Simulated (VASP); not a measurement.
# Bi7Sb (P1) in VASP: single point with PBE

Aim: the single point of Bi7Sb with PBE.

Everything below comes from runs of VASP 6.6.1. Logs are shortened: lines on timing, memory, paths and dates and some standing lists are left out, and cuts for length are marked.

**1. The cell of the first run**

The typed cell holds 24 atoms: a = 9.111 Å, b = 9.115 Å, c = 12.138 Å, α = 90.24°, β = 89.82°, γ = 120.04°.

**2. Single point, PBE**

INCAR

```
  PREC = Accurate
  ENCUT = 520
  EDIFF = 1E-7
  ISMEAR = 1
  SIGMA = 0.15
  LREAL = Auto
  LASPH = T
  NELM = 60
  ALGO = Normal
  ISIF = 2
  LWAVE = F
  LCHARG = F
  GGA = PE
  NBANDS = 183
  KPAR = 4
```

KPOINTS

```
regular mesh
0
Gamma
  3 3 2
```

POSCAR

```
Bi7Sb
1.0
    9.1114170000     -0.0044410000      0.0141010000
   -4.5595550000      7.8921930000     -0.0189230000
    0.0183770000     -0.0178660000     12.1376190000
Sb Bi
3 21
Direct
    0.1613900000      0.3243000000      0.8951400000
    1.0043600000      1.0053900000      0.7688100000
    0.8327500000      0.1673500000      0.5675300000
   -0.0006600000      1.0001700000      0.2330300000
    0.3339600000      0.1665100000      0.0990800000
    0.3318800000      0.1657300000      0.5688500000
    0.1592500000      0.3278400000      0.4364900000
    0.1641200000      0.8367400000      0.8965700000
    0.0025000000      0.4941200000      0.7672000000
    1.0014400000      0.5001400000      0.2316600000
    0.3346300000      0.6650800000      0.0966400000
    0.3321900000      0.6663600000      0.5675200000
    0.1640800000      0.8308800000      0.4342500000
    0.6659200000      0.3319300000      0.9001200000
    0.5009900000      0.9993300000      0.7636000000
    0.4990200000      0.9981500000      0.2319500000
    0.8334000000      0.1647900000      0.0977000000
    0.6707900000      0.3308200000      0.4378100000
    0.6732800000      0.8373800000      0.8964800000
    0.4930900000      0.4942700000      0.7685500000
    0.4978600000      0.5005800000      0.2339600000
    0.8316700000      0.6645400000      0.0999400000
    0.8333900000      0.6665500000      0.5716700000
    0.6718700000      0.8382300000      0.4380900000
```

Potentials or basis: VASP PAW PBE potentials, release 64 (Sb, Bi_d).

On the command line:

```sh
> cat potpaw_PBE.64/Sb/POTCAR potpaw_PBE.64/Bi_d/POTCAR > POTCAR
> mpirun -np 4 vasp_std > vasp.out
```

OUTCAR:

```text
PREC = Accurate
   ENCUT = 520
   EDIFF = 1E-7
   ISMEAR = 1
   LREAL = Auto
   LASPH = T
   NELM = 60
   ISIF = 2
   GGA = PE

 ion  position               nearest neighbor table
   1  0.161  0.324  0.895-   2 2.94   9 3.03  20 3.03  17 3.57   5 3.60  11 3.63
   2  0.004  0.005  0.769-   1 2.94   8 3.03  19 3.04   6 3.54  23 3.58   3 3.60
   3  0.833  0.167  0.568-  18 3.02   7 3.03  24 3.03   9 3.53  15 3.54   2 3.60
   4  0.999  0.000  0.233-  17 3.09  22 3.10   5 3.10   7 3.57  24 3.58  13 3.60
   5  0.334  0.167  0.099-  16 3.09   4 3.10  21 3.10  14 3.56   8 3.57   1 3.60
   6  0.332  0.166  0.569-   7 3.10  13 3.10  18 3.11   2 3.54  20 3.54  15 3.56
[... 16 lines left out ...]
  23  0.833  0.667  0.572-  13 3.09  24 3.10  18 3.10   2 3.58  20 3.59   9 3.60
  24  0.672  0.838  0.438-   3 3.03  23 3.10  12 3.10   4 3.58  21 3.63  16 3.64

  LATTYP: Found a triclinic cell.
 ALAT       =     9.1146371418
 B/A-ratio  =     0.9991539908
 C/A-ratio  =     1.3316653062
 COS(alpha) =     0.0010476219
 COS(beta)  =     0.0041080362
 COS(gamma) =     0.4999292090

  Lattice vectors:

 A1 = (  -4.5595550000,   7.8921930000,  -0.0189230000)
 A2 = (   4.5518620000,   7.8877520000,  -0.0048220000)
 A3 = (  -0.0183770000,   0.0178660000, -12.1376190000)

Analysis of symmetry for initial positions (statically):
=====================================================================
 Subroutine PRICEL returns:
 Original cell was already a primitive cell.

 Routine SETGRP: Setting up the symmetry group for a
 triclinic supercell.

 Subroutine GETGRP returns: Found  1 space group operations
 (whereof  1 operations were pure point group operations)
 out of a pool of  2 trial point group operations.

The static configuration has the point symmetry C_1 .

Analysis of symmetry for dynamics (positions and initial velocities):
=====================================================================
 Subroutine PRICEL returns:
 Original cell was already a primitive cell.

 Routine SETGRP: Setting up the symmetry group for a
 triclinic supercell.

 Subroutine GETGRP returns: Found  1 space group operations
 (whereof  1 operations were pure point group operations)
 out of a pool of  2 trial point group operations.

The dynamic configuration has the point symmetry C_1 .

 Subroutine INISYM returns: Found  1 space group operations
 (whereof  1 operations are pure point group operations),
 and found     1 'primitive' translations

----------------------------------------------------------------------------------------

                                     Primitive cell

  volume of cell :     872.5550

  direct lattice vectors                    reciprocal lattice vectors
     9.111417000 -0.004441000  0.014101000     0.109783440  0.063424989 -0.000072859
    -4.559555000  7.892193000 -0.018923000     0.000061488  0.126743465  0.000186467
     0.018377000 -0.017866000 12.137619000    -0.000127446  0.000123913  0.082388857

  length of vectors
     9.111428994  9.114637142 12.137646061     0.126787768  0.126743617  0.082389049

  position of ions in fractional coordinates (direct lattice)
     0.161390000  0.324300000  0.895140000
     0.004360000  0.005390000  0.768810000
     0.832750000  0.167350000  0.567530000
     0.999340000  0.000170000  0.233030000
     0.333960000  0.166510000  0.099080000
     0.331880000  0.165730000  0.568850000
[... 16 lines left out ...]
     0.833390000  0.666550000  0.571670000
     0.671870000  0.838230000  0.438090000

  ion indices of the primitive-cell ions
   primitive index   ion index
                 1           1
                 2           2
                 3           3
                 4           4
                 5           5
                 6           6
[... 16 lines left out ...]
                23          23
                24          24

----------------------------------------------------------------------------------------

 KPOINTS: regular mesh

Automatic generation of k-mesh.
 Grid dimensions read from file:
 generate k-points for:    3    3    2

 Generating k-lattice:

  Cartesian coordinates                     Fractional coordinates (reciprocal lattice)
     0.036594480  0.021141663 -0.000024286     0.333333333 -0.000000000  0.000000000
     0.000020496  0.042247822  0.000062156     0.000000000  0.333333333  0.000000000
    -0.000063723  0.000061957  0.041194428     0.000000000 -0.000000000  0.500000000

  Length of vectors
     0.042262589  0.042247872  0.041194524

  Shift w.r.t. Gamma in fractional coordinates (k-lattice)
     0.000000000  0.000000000  0.000000000

 Subroutine IBZKPT returns following result:
 ===========================================

 Found     10 irreducible k-points:

 Following reciprocal coordinates:
            Coordinates               Weight
  0.000000  0.000000  0.000000      1.000000
  0.333333  0.000000 -0.000000      2.000000
  0.000000  0.333333  0.000000      2.000000
  0.333333  0.333333  0.000000      2.000000
 -0.333333  0.333333  0.000000      2.000000
 -0.000000  0.000000  0.500000      1.000000
  0.333333 -0.000000  0.500000      2.000000
 -0.000000  0.333333  0.500000      2.000000
  0.333333  0.333333  0.500000      2.000000
 -0.333333  0.333333  0.500000      2.000000
   k-points           NKPTS =     10   k-points in BZ     NKDIM =     10   number of bands    NBANDS=    183
   number of dos      NEDOS =    301   number of ions     NIONS =     24
   total plane-waves  NPLWV = 441000
   dimension x,y,z NGX =    70 NGY =   70 NGZ =   90
   dimension x,y,z NGXF=   140 NGYF=  140 NGZF=  180
   ions per type =               3  21
   NGX,Y,Z   is equivalent  to a cutoff of  12.77, 12.77, 12.33 a.u.
   NGXF,Y,Z  is equivalent  to a cutoff of  25.54, 25.54, 24.65 a.u.
 SYSTEM =  unknown system
   PREC   = accura    normal or accurate (medium, high low for compatibility)
   ISTART =      0    job   : 0-new  1-cont  2-samecut
   ICHARG =      2    charge: 1-file 2-atom 10-const
   ISPIN  =      1    spin polarized calculation?
   LNONCOLLINEAR =      F non collinear calculations
   LSORBIT =      F    spin-orbit coupling
   LASPH  =      T    aspherical Exc in radial PAW
   ENCUT  =  520.0 eV  38.22 Ry    6.18 a.u.  16.94 16.95 22.57*2*pi/ulx,y,z
   NELM   =     60;   NELMIN=  2; NELMDL= -5     # of ELM steps
   EDIFF  = 0.1E-06   stopping-criterion for ELM
   LREAL  =      T    real-space projection
   EDIFFG = 0.1E-05   stopping-criterion for IOM
   NSW    =      0    number of steps for IOM
   IBRION =     -1    ionic relax: 0-MD 1-quasi-New 2-CG
   NFREE  =      0    steps in history (QN), initial steepest desc. (CG)
   ISIF   =      2    stress and relaxation
   ISYM   =      2    0-nonsym 1-usesym 2-fastsym
   POTIM  = 0.5000    time-step for ionic-motion
   TEBEG  =    0.0;   TEEND  =   0.0 temperature during run
   PSTRESS=    0.0 pullay stress
   NELECT =     330.0000    total number of electrons
   NUPDOWN=      -1.0000    fix difference up-down
   EMIN   =  10.00;   EMAX   =-10.00  energy-range for DOS
   EFERMI =   0.00;   METHOD = LEGACY
   ISMEAR =     1;   SIGMA  =   0.15  broadening in eV -4-tet -1-fermi 0-gaus
   EFERMI_NEDOS =   21; number of points for ismear=-14 and -15
   IALGO  =     38    algorithm
   IMIX   =      4    mixing-type and parameters
     AMIX     =   0.40;   BMIX     =  1.00
     AMIX_MAG =   1.60;   BMIX_MAG =  1.00
  volume/ion in A,a.u.               =      36.36       245.35
  Fermi-wavevector in a.u.,A,eV,Ry     =   1.183900  2.237248 19.070203  1.401620
  Thomas-Fermi vector in A             =   2.320126
   LORBIT       =      0    0 simple, 1 ext, 2 COOP (PROOUT), +10 PAW based schemes
   GGA     = PE    functional components
   LHFCALC =     F    Hartree Fock is set to
   AEXX    =    0.0000 exact exchange contribution
   IVDW    =     0    specifies the selected vdW correction
   LEPSILON=     F    determine dielectric tensor
   LRPA    =     F    only Hartree local field effects (RPA)
 non-spin polarized calculation
 Methfessel and Paxton  Order N= 1 SIGMA  =   0.15
  energy-cutoff  :      520.00
  volume of cell :      872.56
 maximum number of plane-waves:     23526
 NGX is ok and might be reduce to    70
   NGX = 33   NGY = 33   NGZ = 45

 number of electron     330.0000015 magnetization

 Free energy of the ion-electron system (eV)
  ---------------------------------------------------
  ext. energy  EPLUGINS =         0.00000000
  ---------------------------------------------------
  free energy    TOTEN  =       -94.24870488 eV

  energy without entropy =      -94.25449764  energy(sigma->0) =      -94.25063580

 E-fermi :   5.7375     XC(G=0):  -9.2955

 val. band max:        5.7174610451   @ k =  -0.0000   0.0000   0.5000
 cond. band min:       5.7473814224   @ k =  -0.0000   0.0000   0.5000
 fundamental gap:      0.0299203773
 Fermi energy:         5.7374855743

 k-point     1 :       0.0000    0.0000    0.0000
  band No.  band energies     occupation
      1     -17.0244      2.00000
      2     -17.0122      2.00000
      3     -16.9939      2.00000
      4     -16.9927      2.00000
      5     -16.9809      2.00000
      6     -16.9762      2.00000
[... 1789 lines left out ...]
    176       7.5017     -0.00000
    177       7.5175     -0.00000
 [bands above 177 left out]

------------------------ aborting loop because EDIFF is reached ----------------------------------------

  FORCE on cell =-STRESS in cart. coord.  units (eV):
  Direction    XX          YY          ZZ          XY          YZ          ZX
  --------------------------------------------------------------------------------------
  -------------------------------------------------------------------------------------
  Total       -0.1061090     -0.1759437     -0.3560032     -0.0772288      0.0036924      0.0919471
  in kB       -0.1948363     -0.3230662     -0.6536897     -0.1418069      0.0067800      0.1688324
  external PRESSURE =      -0.3905307 kB  Pullay stress =       0.0000000 kB

 VOLUME and BASIS-vectors are now :
 -----------------------------------------------------------------------------
  energy-cutoff  :      520.00
  volume of cell :      872.56
      direct lattice vectors                 reciprocal lattice vectors
     9.111417000 -0.004441000  0.014101000     0.109783440  0.063424989 -0.000072859
    -4.559555000  7.892193000 -0.018923000     0.000061488  0.126743465  0.000186467
     0.018377000 -0.017866000 12.137619000    -0.000127446  0.000123913  0.082388857

 POSITION                                       TOTAL-FORCE (eV/Angst)
 -----------------------------------------------------------------------------------
      0.00828      2.54273     10.86101        -0.007308      0.012382      0.008116
      0.02928      0.02878      9.33148         0.004947     -0.014414     -0.007242
      6.83492      1.30692      6.89704         0.000635     -0.002939      0.001424
      9.10891     -0.00726      2.84252        -0.001567     -0.003960      0.003427
      2.28546      1.31088      1.20415        -0.004416     -0.002750      0.008701
      2.27870      1.29634      6.90603        -0.007023      0.000899     -0.004298
[... 16 lines left out ...]
      4.56470      5.24663      6.93785        -0.002706      0.001682     -0.001502
      2.30778      6.60466      5.31098         0.003597      0.004585      0.003792
 -----------------------------------------------------------------------------------
    total drift:                               -0.024565      0.047537     -0.033997

  FREE ENERGIE OF THE ION-ELECTRON SYSTEM (eV)
  ---------------------------------------------------
  free  energy   TOTEN  =       -94.2487048754 eV

  energy  without entropy=      -94.2544976373  energy(sigma->0) =      -94.25063580
```

Run time: 27 min. Hardware: 4 MPI ranks of Intel Xeon Platinum 8259CL at 2.50GHz (Skylake/Cascade Lake), shared host; peak memory 1.5 GiB.

Results:

* Free energy: -94.2487 eV
* Pressure: 0.0 GPa
* Largest force: 0.025 eV/Å
* Band gap on the k mesh: zero (bands 165 and 166 overlap by 0.16 eV)

Forces in eV/Å, atoms in the order of the input:
```
Sb  -0.007  0.012  0.008
Sb   0.005 -0.014 -0.007
Sb   0.001 -0.003  0.001
Bi  -0.002 -0.004  0.003
Bi  -0.004 -0.003  0.009
Bi  -0.007  0.001 -0.004
Bi  -0.006  0.000 -0.011
Bi  -0.002  0.001 -0.004
Bi   0.005  0.003  0.004
Bi  -0.002  0.001 -0.002
Bi   0.006 -0.007 -0.009
Bi   0.002  0.006 -0.013
Bi  -0.001 -0.002  0.007
Bi   0.001  0.012 -0.001
Bi  -0.014  0.005  0.020
Bi   0.002  0.007 -0.007
Bi   0.005 -0.002  0.001
Bi   0.006 -0.009  0.003
Bi  -0.003  0.004 -0.005
Bi   0.007 -0.009  0.000
Bi   0.006 -0.009  0.006
Bi   0.000  0.003  0.001
Bi  -0.003  0.002 -0.002
Bi   0.004  0.005  0.004
```

Caveat: spin-orbit coupling is left out, which moves the levels of the heavy elements.

The gap in the log of VASP goes by the Fermi energy; the results here count the filled bands.